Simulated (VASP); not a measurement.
# Zr2AlC (P6_3/mmc) in VASP: further runs

The runs below take Zr2AlC through single point, with PBEsol.

Program: VASP 6.6.1. These are calculated values, not measurements. Logs are shortened: lines on timing, memory, paths and dates and some standing lists are left out, and cuts for length are marked.

**1. The cell of the first run**

Symmetry: P6_3/mmc, No. 194, hexagonal system. Conventional cell: a = 3.226 Å, b = 3.226 Å, c = 14.192 Å, α = 90.00°, β = 90.00°, γ = 120.00°. Within 3.0 Å of Zr (site symmetry 3m) lie 3 C at 2.25 Å and 3 Al at 2.95 Å. Al (site symmetry -6m2) has 6 Zr at 2.95 Å and 6 Al at 3.23 Å and 6 C at 4.01 Å within 4.1 Å. C (site symmetry -3m) has 6 Zr at 2.25 Å within 3.0 Å.

**2. Single point, PBEsol (15.99 Å³/atom)**

The input, INCAR:

```
PREC = Accurate
ENCUT = 520
EDIFF = 1E-7
ISMEAR = 0
SIGMA = 0.1
LREAL = F
LASPH = T
NELM = 100
ALGO = Normal
ISIF = 2
LWAVE = F
LCHARG = T
GGA = PS
LELF = T
LVHAR = T
NBANDS = 41
```

The input, KPOINTS:

```
Automatic mesh
0
Gamma
  12 12 4
```

The input, POSCAR:

```
Zr2AlC
1.0
    3.2257147546      0.0000000000      0.0000000000
   -1.6128573773      2.7935509229      0.0000000000
    0.0000000000      0.0000000000     14.1924156432
Zr Al C
4 2 2
Direct
    0.3333333333      0.6666666667      0.0884082576
    0.6666666667      0.3333333333      0.5884082576
    0.6666666667      0.3333333333      0.9115917424
    0.3333333333      0.6666666667      0.4115917424
    0.3333333333      0.6666666667      0.7500000000
    0.6666666667      0.3333333333      0.2500000000
    0.0000000000      0.0000000000      0.0000000000
    0.0000000000      0.0000000000      0.5000000000
```

Potentials or basis: VASP PAW PBE potentials, release 64 (Zr_sv, Al, C).

The run is started by

```console
cat potpaw_PBE.64/Zr_sv/POTCAR potpaw_PBE.64/Al/POTCAR potpaw_PBE.64/C/POTCAR > POTCAR
mpirun -np 1 vasp_std > vasp.out
```

OUTCAR:

```text
PREC = Accurate
   ENCUT = 520
   EDIFF = 1E-7
   ISMEAR = 0
   LREAL = F
   LASPH = T
   NELM = 100
   ISIF = 2
   GGA = PS

 ion  position               nearest neighbor table
   1  0.333  0.667  0.088-   7 2.25   7 2.25   7 2.25   6 2.95   6 2.95   6 2.95   3 3.13   3 3.13
                             3 3.13
   2  0.667  0.333  0.588-   8 2.25   8 2.25   8 2.25   5 2.95   5 2.95   5 2.95   4 3.13   4 3.13
                             4 3.13
   3  0.667  0.333  0.912-   7 2.25   7 2.25   7 2.25   5 2.95   5 2.95   5 2.95   1 3.13   1 3.13
                             1 3.13
   4  0.333  0.667  0.412-   8 2.25   8 2.25   8 2.25   6 2.95   6 2.95   6 2.95   2 3.13   2 3.13
                             2 3.13
   5  0.333  0.667  0.750-   2 2.95   3 2.95   2 2.95   3 2.95   2 2.95   3 2.95
   6  0.667  0.333  0.250-   1 2.95   4 2.95   1 2.95   4 2.95   1 2.95   4 2.95
   7  0.000  0.000  0.000-   1 2.25   3 2.25   3 2.25   1 2.25   3 2.25   1 2.25
   8  0.000  0.000  0.500-   2 2.25   4 2.25   2 2.25   4 2.25   2 2.25   4 2.25

  LATTYP: Found a hexagonal cell.
 ALAT       =     3.2257147546
 C/A-ratio  =     4.3997739177

  Lattice vectors:

 A1 = (   3.2257147546,   0.0000000000,   0.0000000000)
 A2 = (  -1.6128573773,   2.7935509229,   0.0000000000)
 A3 = (   0.0000000000,   0.0000000000,  14.1924156432)

Analysis of symmetry for initial positions (statically):
=====================================================================
 Subroutine PRICEL returns:
 Original cell was already a primitive cell.

 Routine SETGRP: Setting up the symmetry group for a
 hexagonal supercell.

 Subroutine GETGRP returns: Found 24 space group operations
 (whereof 12 operations were pure point group operations)
 out of a pool of 24 trial point group operations.

The static configuration has the point symmetry D_3d.
 The point group associated with its full space group is D_6h.

Analysis of symmetry for dynamics (positions and initial velocities):
=====================================================================
 Subroutine PRICEL returns:
 Original cell was already a primitive cell.

 Routine SETGRP: Setting up the symmetry group for a
 hexagonal supercell.

 Subroutine GETGRP returns: Found 24 space group operations
 (whereof 12 operations were pure point group operations)
 out of a pool of 24 trial point group operations.

The dynamic configuration has the point symmetry D_3d.
 The point group associated with its full space group is D_6h.

 Subroutine INISYM returns: Found 24 space group operations
 (whereof 12 operations are pure point group operations),
 and found     1 'primitive' translations

----------------------------------------------------------------------------------------

                                     Primitive cell

  volume of cell :     127.8907

  direct lattice vectors                    reciprocal lattice vectors
     3.225714755  0.000000000  0.000000000     0.310008812  0.178983671  0.000000000
    -1.612857377  2.793550923  0.000000000     0.000000000  0.357967342  0.000000000
     0.000000000  0.000000000 14.192415643     0.000000000  0.000000000  0.070460169

  length of vectors
     3.225714755  3.225714755 14.192415643     0.357967343  0.357967342  0.070460169

  position of ions in fractional coordinates (direct lattice)
     0.333333333  0.666666667  0.088408258
     0.666666667  0.333333333  0.588408258
     0.666666667  0.333333333  0.911591742
     0.333333333  0.666666667  0.411591742
     0.333333333  0.666666667  0.750000000
     0.666666667  0.333333333  0.250000000
     0.000000000  0.000000000  0.000000000
     0.000000000  0.000000000  0.500000000

  ion indices of the primitive-cell ions
   primitive index   ion index
                 1           1
                 2           2
                 3           3
                 4           4
                 5           5
                 6           6
                 7           7
                 8           8

----------------------------------------------------------------------------------------

 KPOINTS: Automatic mesh

Automatic generation of k-mesh.
 Grid dimensions read from file:
 generate k-points for:   12   12    4

 Generating k-lattice:

  Cartesian coordinates                     Fractional coordinates (reciprocal lattice)
     0.025834068  0.014915306  0.000000000     0.083333333  0.000000000  0.000000000
     0.000000000  0.029830612  0.000000000     0.000000000  0.083333333  0.000000000
     0.000000000  0.000000000  0.017615042     0.000000000  0.000000000  0.250000000

  Length of vectors
     0.029830612  0.029830612  0.017615042

  Shift w.r.t. Gamma in fractional coordinates (k-lattice)
     0.000000000  0.000000000  0.000000000

 Subroutine IBZKPT returns following result:
 ===========================================

 Found     57 irreducible k-points:

 Following reciprocal coordinates:
            Coordinates               Weight
[... 53 lines left out ...]
   GGA     = PS    functional components
   LHFCALC =     F    Hartree Fock is set to
   AEXX    =    0.0000 exact exchange contribution
   IVDW    =     0    specifies the selected vdW correction
   LEPSILON=     F    determine dielectric tensor
   LRPA    =     F    only Hartree local field effects (RPA)
 non-spin polarized calculation
 Gauss-broadening in eV      SIGMA  =   0.10
  energy-cutoff  :      520.00
  volume of cell :      127.89
 maximum number of plane-waves:      3504
 NGX is ok and might be reduce to    24
   NGX = 11   NGY = 11   NGZ = 53

 number of electron      62.0000001 magnetization

 Free energy of the ion-electron system (eV)
  ---------------------------------------------------
  ext. energy  EPLUGINS =         0.00000000
  ---------------------------------------------------
  free energy    TOTEN  =       -69.21977717 eV

  energy without entropy =      -69.20434199  energy(sigma->0) =      -69.21205958

 E-fermi :   8.7078     XC(G=0): -11.4584

 val. band max:        8.7033069451   @ k =   0.1667   0.1667   0.0000
 cond. band min:       8.7114894619   @ k =   0.2500   0.0833   0.2500
 fundamental gap:      0.0081825168
 Fermi energy:         8.7078309258

 k-point     1 :       0.0000    0.0000    0.0000
  band No.  band energies     occupation
      1     -39.1400      2.00000
      2     -39.1397      2.00000
      3     -39.0308      2.00000
      4     -39.0305      2.00000
      5     -17.7678      2.00000
      6     -17.7563      2.00000
[... 33 lines left out ...]
     40      12.8395      0.00000
     41      13.0544      0.00000

 k-point     2 :       0.0833   -0.0000    0.0000
  band No.  band energies     occupation
      1     -39.1320      2.00000
      2     -39.1317      2.00000
      3     -39.0260      2.00000
      4     -39.0257      2.00000
      5     -17.7525      2.00000
      6     -17.7415      2.00000
[... 33 lines left out ...]
     40      12.7498      0.00000
     41      12.7880      0.00000

 k-point     3 :       0.1667   -0.0000    0.0000
  band No.  band energies     occupation
      1     -39.1096      2.00000
      2     -39.1094      2.00000
      3     -39.0131      2.00000
      4     -39.0129      2.00000
      5     -17.7129      2.00000
      6     -17.7032      2.00000
[... 33 lines left out ...]
     40      12.7844      0.00000
     41      12.9145      0.00000

 k-point     4 :       0.2500   -0.0000    0.0000
  band No.  band energies     occupation
      1     -39.0781      2.00000
      2     -39.0778      2.00000
      3     -38.9964      2.00000
      4     -38.9962      2.00000
      5     -17.6724      2.00000
      6     -17.6653      2.00000
[... 825 lines left out ...]
     40      12.7052      0.00000
     41      13.0156      0.00000

 k-point    23 :       0.2500   -0.0000    0.2500
  band No.  band energies     occupation
      1     -39.0780      2.00000
      2     -39.0779      2.00000
      3     -38.9964      2.00000
      4     -38.9962      2.00000
      5     -17.6714      2.00000
      6     -17.6663      2.00000
[... 33 lines left out ...]
     40      12.6263      0.00000
     41      12.8980      0.00000

 k-point    24 :       0.3333    0.0000    0.2500
  band No.  band energies     occupation
      1     -39.0445      2.00000
      2     -39.0444      2.00000
      3     -38.9813      2.00000
      4     -38.9811      2.00000
      5     -17.6829      2.00000
      6     -17.6803      2.00000
[... 33 lines left out ...]
     40      12.9466      0.00000
     41      13.1409      0.00000

 [... further k-points ...]

------------------------ aborting loop because EDIFF is reached ----------------------------------------

  FORCE on cell =-STRESS in cart. coord.  units (eV):
  Direction    XX          YY          ZZ          XY          YZ          ZX
  --------------------------------------------------------------------------------------
  -------------------------------------------------------------------------------------
  Total        7.5689079      7.5689079      7.4997920      0.0000000      0.0000000      0.0000000
  in kB       94.8210868     94.8210868     93.9552233      0.0000000      0.0000000      0.0000000
  external PRESSURE =      94.5324656 kB  Pullay stress =       0.0000000 kB

 VOLUME and BASIS-vectors are now :
 -----------------------------------------------------------------------------
  energy-cutoff  :      520.00
  volume of cell :      127.89
      direct lattice vectors                 reciprocal lattice vectors
     3.225714755  0.000000000  0.000000000     0.310008812  0.178983671  0.000000000
    -1.612857377  2.793550923  0.000000000     0.000000000  0.357967342  0.000000000
     0.000000000  0.000000000 14.192415643     0.000000000  0.000000000  0.070460169

 POSITION                                       TOTAL-FORCE (eV/Angst)
 -----------------------------------------------------------------------------------
     -0.00000      1.86237      1.25473        -0.000000      0.000000      0.020257
      1.61286      0.93118      8.35093         0.000000     -0.000000      0.020257
      1.61286      0.93118     12.93769         0.000000     -0.000000     -0.020257
     -0.00000      1.86237      5.84148        -0.000000      0.000000     -0.020257
     -0.00000      1.86237     10.64431         0.000000     -0.000000      0.000000
      1.61286      0.93118      3.54810         0.000000     -0.000000      0.000000
      0.00000      0.00000      0.00000         0.000000     -0.000000      0.000000
      0.00000      0.00000      7.09621         0.000000     -0.000000      0.000000
 -----------------------------------------------------------------------------------
    total drift:                               -0.000000      0.000000     -0.000000

  FREE ENERGIE OF THE ION-ELECTRON SYSTEM (eV)
  ---------------------------------------------------
  free  energy   TOTEN  =       -69.2197771682 eV

  energy  without entropy=      -69.2043419878  energy(sigma->0) =      -69.21205958
```

It took 2.8 min on 1 thread of Intel Xeon 6975P-C (Granite Rapids), shared host; peak memory 0.39 GiB.

What came out:

```yaml
Free_energy: -69.2198 eV
Pressure: 9.5 GPa
Largest_force: 0.020 eV/Å
Band_gap_on_the_k_mesh: zero (bands 31 and 32 overlap by 2.06 eV)
```

Forces in eV/Å, atoms in the order of the input:
```
Zr   0.000  0.000  0.020
Zr   0.000  0.000  0.020
Zr   0.000  0.000 -0.020
Zr   0.000  0.000 -0.020
Al   0.000  0.000  0.000
Al   0.000  0.000  0.000
C    0.000  0.000  0.000
C    0.000  0.000  0.000
```

Caveat: the cell stands under pressure; the PAW data sets were made with another functional, which shifts forces and pressure a little.

**3. Single point, PBEsol (16.50 Å³/atom)**

This run uses another cell than the first one, of 16.50 Å³/atom.

The input, INCAR:

```
SYSTEM = Zr2AlC
ALGO = Normal
EDIFF = 1E-6
ENCUT = 520
GGA = PS
ISIF = 2
ISMEAR = 0
LASPH = .True.
LCHARG = .False.
LREAL = .False.
LWAVE = .False.
NBANDS = 41
NELM = 80
PREC = Accurate
SIGMA = 0.1
```

The input, KPOINTS:

```
k-points
0
Gamma
  12 12 4
  0 0 0
```

The input, POSCAR:

```
Zr2AlC
1.0
    3.2585585490      0.0000000000      0.0000000000
   -1.6292792745      2.8219944831      0.0000000000
    0.0000000000      0.0000000000     14.3516246120
Zr Al C
4 2 2
Direct
    0.3333333333      0.6666666667      0.0873781219
    0.6666666667      0.3333333333      0.5873781219
    0.6666666667      0.3333333333      0.9126218781
    0.3333333333      0.6666666667      0.4126218781
    0.3333333333      0.6666666667      0.7500000000
    0.6666666667      0.3333333333      0.2500000000
    0.0000000000      0.0000000000      0.0000000000
    0.0000000000      0.0000000000      0.5000000000
```

Potentials or basis: VASP PAW PBE potentials, release 64 (Zr_sv, Al, C).

The run is started by

```console
cat potpaw_PBE.64/Zr_sv/POTCAR potpaw_PBE.64/Al/POTCAR potpaw_PBE.64/C/POTCAR > POTCAR
mpirun -np 1 vasp_std > vasp.out
```

Run time: 2.7 min. Hardware: 1 thread of Intel Xeon 6975P-C (Granite Rapids), shared host; peak memory 0.39 GiB.

Results (log left out):

* Free energy: -69.3959 eV
* Pressure: 4.5 GPa
* Largest force: 0.024 eV/Å
* Band gap on the k mesh: zero (bands 31 and 32 overlap by 2.01 eV)

Forces in eV/Å, atoms in the order of the input:
```
Zr   0.000  0.000  0.024
Zr   0.000  0.000  0.024
Zr   0.000  0.000 -0.024
Zr   0.000  0.000 -0.024
Al   0.000  0.000  0.000
Al   0.000  0.000  0.000
C    0.000  0.000  0.000
C    0.000  0.000  0.000
```

Levels at points of the mesh, in eV from the Fermi level:
| k point | band 28 | band 29 | band 30 | band 31 | band 32 | band 33 | band 34 | band 35 | band 36 | band 37 |
| --- | --- | --- | --- | --- | --- | --- | --- | --- | --- | --- |
| (0.00, 0.00, 0.00) | -0.84 | 0.31 | 0.94 | 1.34 | 1.34 | 1.38 | 1.38 | 2.78 | 2.78 | 2.94 |
| (0.50, 0.00, 0.00) | -1.65 | -1.49 | -1.40 | -0.40 | -0.29 | 2.27 | 2.89 | 3.11 | 3.15 | 3.58 |
| (0.00, 0.00, 0.50) | -1.32 | 0.69 | 0.69 | 1.36 | 1.36 | 1.36 | 1.36 | 2.86 | 2.86 | 2.86 |
| (0.50, 0.00, 0.50) | -2.09 | -1.40 | -1.40 | -0.35 | -0.35 | 2.72 | 2.72 | 3.15 | 3.15 | 3.31 |

Caveat: the cell stands under pressure; the PAW data sets were made with another functional, which shifts forces and pressure a little.

**4. Single point, PBEsol**

This run uses another cell than the first one, of 17.01 Å³/atom.

The input, INCAR:

```
SYSTEM = Zr2AlC
PREC = Accurate
ENCUT = 520
EDIFF = 1E-7
ISMEAR = 0
SIGMA = 0.1
LREAL = .FALSE.
LASPH = .TRUE.
NELM = 80
ALGO = Normal
ISIF = 2
LWAVE = .FALSE.
LCHARG = .TRUE.
GGA = PS
LELF = .TRUE.
LVHAR = .TRUE.
NBANDS = 41
```

The input, KPOINTS:

```
regular mesh
0
G
  12 12 4
  0 0 0
```

The input, POSCAR:

```
Zr2AlC
1.0
    3.2897760436      0.0000000000      0.0000000000
   -1.6448880218      2.8490296265      0.0000000000
    0.0000000000      0.0000000000     14.5160254828
Zr Al C
4 2 2
Direct
    0.3333333333      0.6666666667      0.0863599366
    0.6666666667      0.3333333333      0.5863599366
    0.6666666667      0.3333333333      0.9136400634
    0.3333333333      0.6666666667      0.4136400634
    0.3333333333      0.6666666667      0.7500000000
    0.6666666667      0.3333333333      0.2500000000
    0.0000000000      0.0000000000      0.0000000000
    0.0000000000      0.0000000000      0.5000000000
```

The run is started by

```console
cat potpaw_PBE.64/Zr_sv/POTCAR potpaw_PBE.64/Al/POTCAR potpaw_PBE.64/C/POTCAR > POTCAR
mpirun -np 1 vasp_std > vasp.out
```

Wall time 2.9 min (1 thread of Intel Xeon 6975P-C (Granite Rapids), shared host); peak memory 0.39 GiB.

Results (log left out):

- Free energy: -69.4542 eV
- Pressure: 0.2 GPa
- Largest force: 0.024 eV/Å
- Band gap on the k mesh: zero (bands 31 and 32 overlap by 1.96 eV)

Forces in eV/Å, atoms in the order of the input:
```
Zr   0.000  0.000  0.024
Zr   0.000  0.000  0.024
Zr   0.000  0.000 -0.024
Zr   0.000  0.000 -0.024
Al   0.000  0.000  0.000
Al   0.000  0.000  0.000
C    0.000  0.000  0.000
C    0.000  0.000  0.000
```

Levels at points of the mesh, in eV from the Fermi level:
```
           k point  band 28  band 29  band 30  band 31  band 32  band 33  band 34  band 35  band 36  band 37
(0.00, 0.00, 0.00)    -0.91     0.36     0.95     1.28     1.28     1.32     1.32     2.70     2.70     2.85
(0.50, 0.00, 0.00)    -1.65    -1.46    -1.38    -0.44    -0.35     2.16     2.84     3.00     3.10     3.56
(0.00, 0.00, 0.50)    -1.38     0.71     0.71     1.30     1.30     1.30     1.30     2.77     2.77     2.77
(0.50, 0.00, 0.50)    -2.06    -1.38    -1.38    -0.40    -0.40     2.59     2.59     3.09     3.09     3.29
```

Caveat: the PAW data sets were made with another functional, which shifts forces and pressure a little.

**5. Single point, PBEsol (17.52 Å³/atom)**

This run uses another cell than the first one, of 17.52 Å³/atom.

The input, INCAR:

```
SYSTEM = Zr2AlC
PREC = Accurate
ENCUT = 520
EDIFF = 1E-6
ISMEAR = 0
SIGMA = 0.1
LREAL = .False.
LASPH = .True.
NELM = 80
ALGO = Normal
ISIF = 2
LWAVE = .False.
LCHARG = .False.
GGA = PS
NBANDS = 41
```

The input, KPOINTS:

```
regular mesh
0
Gamma
  12 12 4
  0 0 0
```

The input, POSCAR:

```
Zr2AlC
1.0
    3.3206830597      0.0000000000      0.0000000000
   -1.6603415299      2.8757958876      0.0000000000
    0.0000000000      0.0000000000     14.6744813551
Zr Al C
4 2 2
Direct
    0.3333333333      0.6666666667      0.0853462460
    0.6666666667      0.3333333333      0.5853462460
    0.6666666667      0.3333333333      0.9146537540
    0.3333333333      0.6666666667      0.4146537540
    0.3333333333      0.6666666667      0.7500000000
    0.6666666667      0.3333333333      0.2500000000
    0.0000000000      0.0000000000      0.0000000000
    0.0000000000      0.0000000000      0.5000000000
```

The run is started by

```console
cat potpaw_PBE.64/Zr_sv/POTCAR potpaw_PBE.64/Al/POTCAR potpaw_PBE.64/C/POTCAR > POTCAR
mpirun -np 1 vasp_std > vasp.out
```

Run time: 3.6 min. Hardware: 1 thread of Intel Xeon 6975P-C (Granite Rapids), shared host; peak memory 0.45 GiB.

The run converged. Its results:

- Free energy: -69.4114 eV
- Pressure: -3.5 GPa
- Largest force: 0.029 eV/Å
- Band gap on the k mesh: zero (bands 31 and 32 overlap by 1.90 eV)

Forces in eV/Å, atoms in the order of the input:
```
Zr   0.000  0.000  0.029
Zr   0.000  0.000  0.029
Zr   0.000  0.000 -0.029
Zr   0.000  0.000 -0.029
Al   0.000  0.000  0.000
Al   0.000  0.000  0.000
C    0.000  0.000  0.000
C    0.000  0.000  0.000
```

Stress tensor (GPa, compression positive):
```
-3.52  0.00  0.00
 0.00 -3.52  0.00
 0.00  0.00 -3.35
```

Levels at points of the mesh, in eV from the Fermi level:
```
           k point  band 28  band 29  band 30  band 31  band 32  band 33  band 34  band 35  band 36  band 37
(0.00, 0.00, 0.00)    -0.98     0.41     0.96     1.21     1.21     1.25     1.25     2.62     2.62     2.75
(0.50, 0.00, 0.00)    -1.65    -1.43    -1.36    -0.47    -0.40     2.07     2.80     2.86     3.10     3.55
(0.00, 0.00, 0.50)    -1.42     0.73     0.73     1.23     1.23     1.23     1.23     2.68     2.68     2.68
(0.50, 0.00, 0.50)    -2.03    -1.37    -1.37    -0.44    -0.44     2.47     2.47     3.03     3.03     3.28
```

Caveat: the cell stands under tension; the PAW data sets were made with another functional, which shifts forces and pressure a little.

**6. Overview**

| cell | gap on the mesh (eV) | pressure (GPa) | largest force (eV/Å) |
| --- | --- | --- | --- |
| a = 3.226, b = 3.226, c = 14.192 Å, angles 90.0, 90.0, 120.0°, 8 atoms, atomic positions A | none | 9.5 | 0.02 |
| a = 3.259, b = 3.259, c = 14.352 Å, angles 90.0, 90.0, 120.0°, 8 atoms, atomic positions B | none | 4.5 | 0.02 |
| a = 3.290, b = 3.290, c = 14.516 Å, angles 90.0, 90.0, 120.0°, 8 atoms, atomic positions C | none | 0.2 | 0.02 |
| a = 3.321, b = 3.321, c = 14.674 Å, angles 90.0, 90.0, 120.0°, 8 atoms, atomic positions D | none | -3.5 | 0.03 |

Alike in all rows: task single point; level PBEsol; potentials or basis VASP PAW PBE potentials, release 64 (Zr_sv, Al, C); no spin polarisation; k mesh 12 × 12 × 4; cutoff (eV) 520; smearing gaussian 0.1 eV.

Caveats: the PAW data sets were made with another functional, which shifts forces and pressure a little; the cell stands under pressure (at least some runs); the cell stands under tension (at least some runs).

Absolute energies hang on the potentials; compare differences alone.

The gap in the log of VASP goes by the Fermi energy; the results here count the filled bands.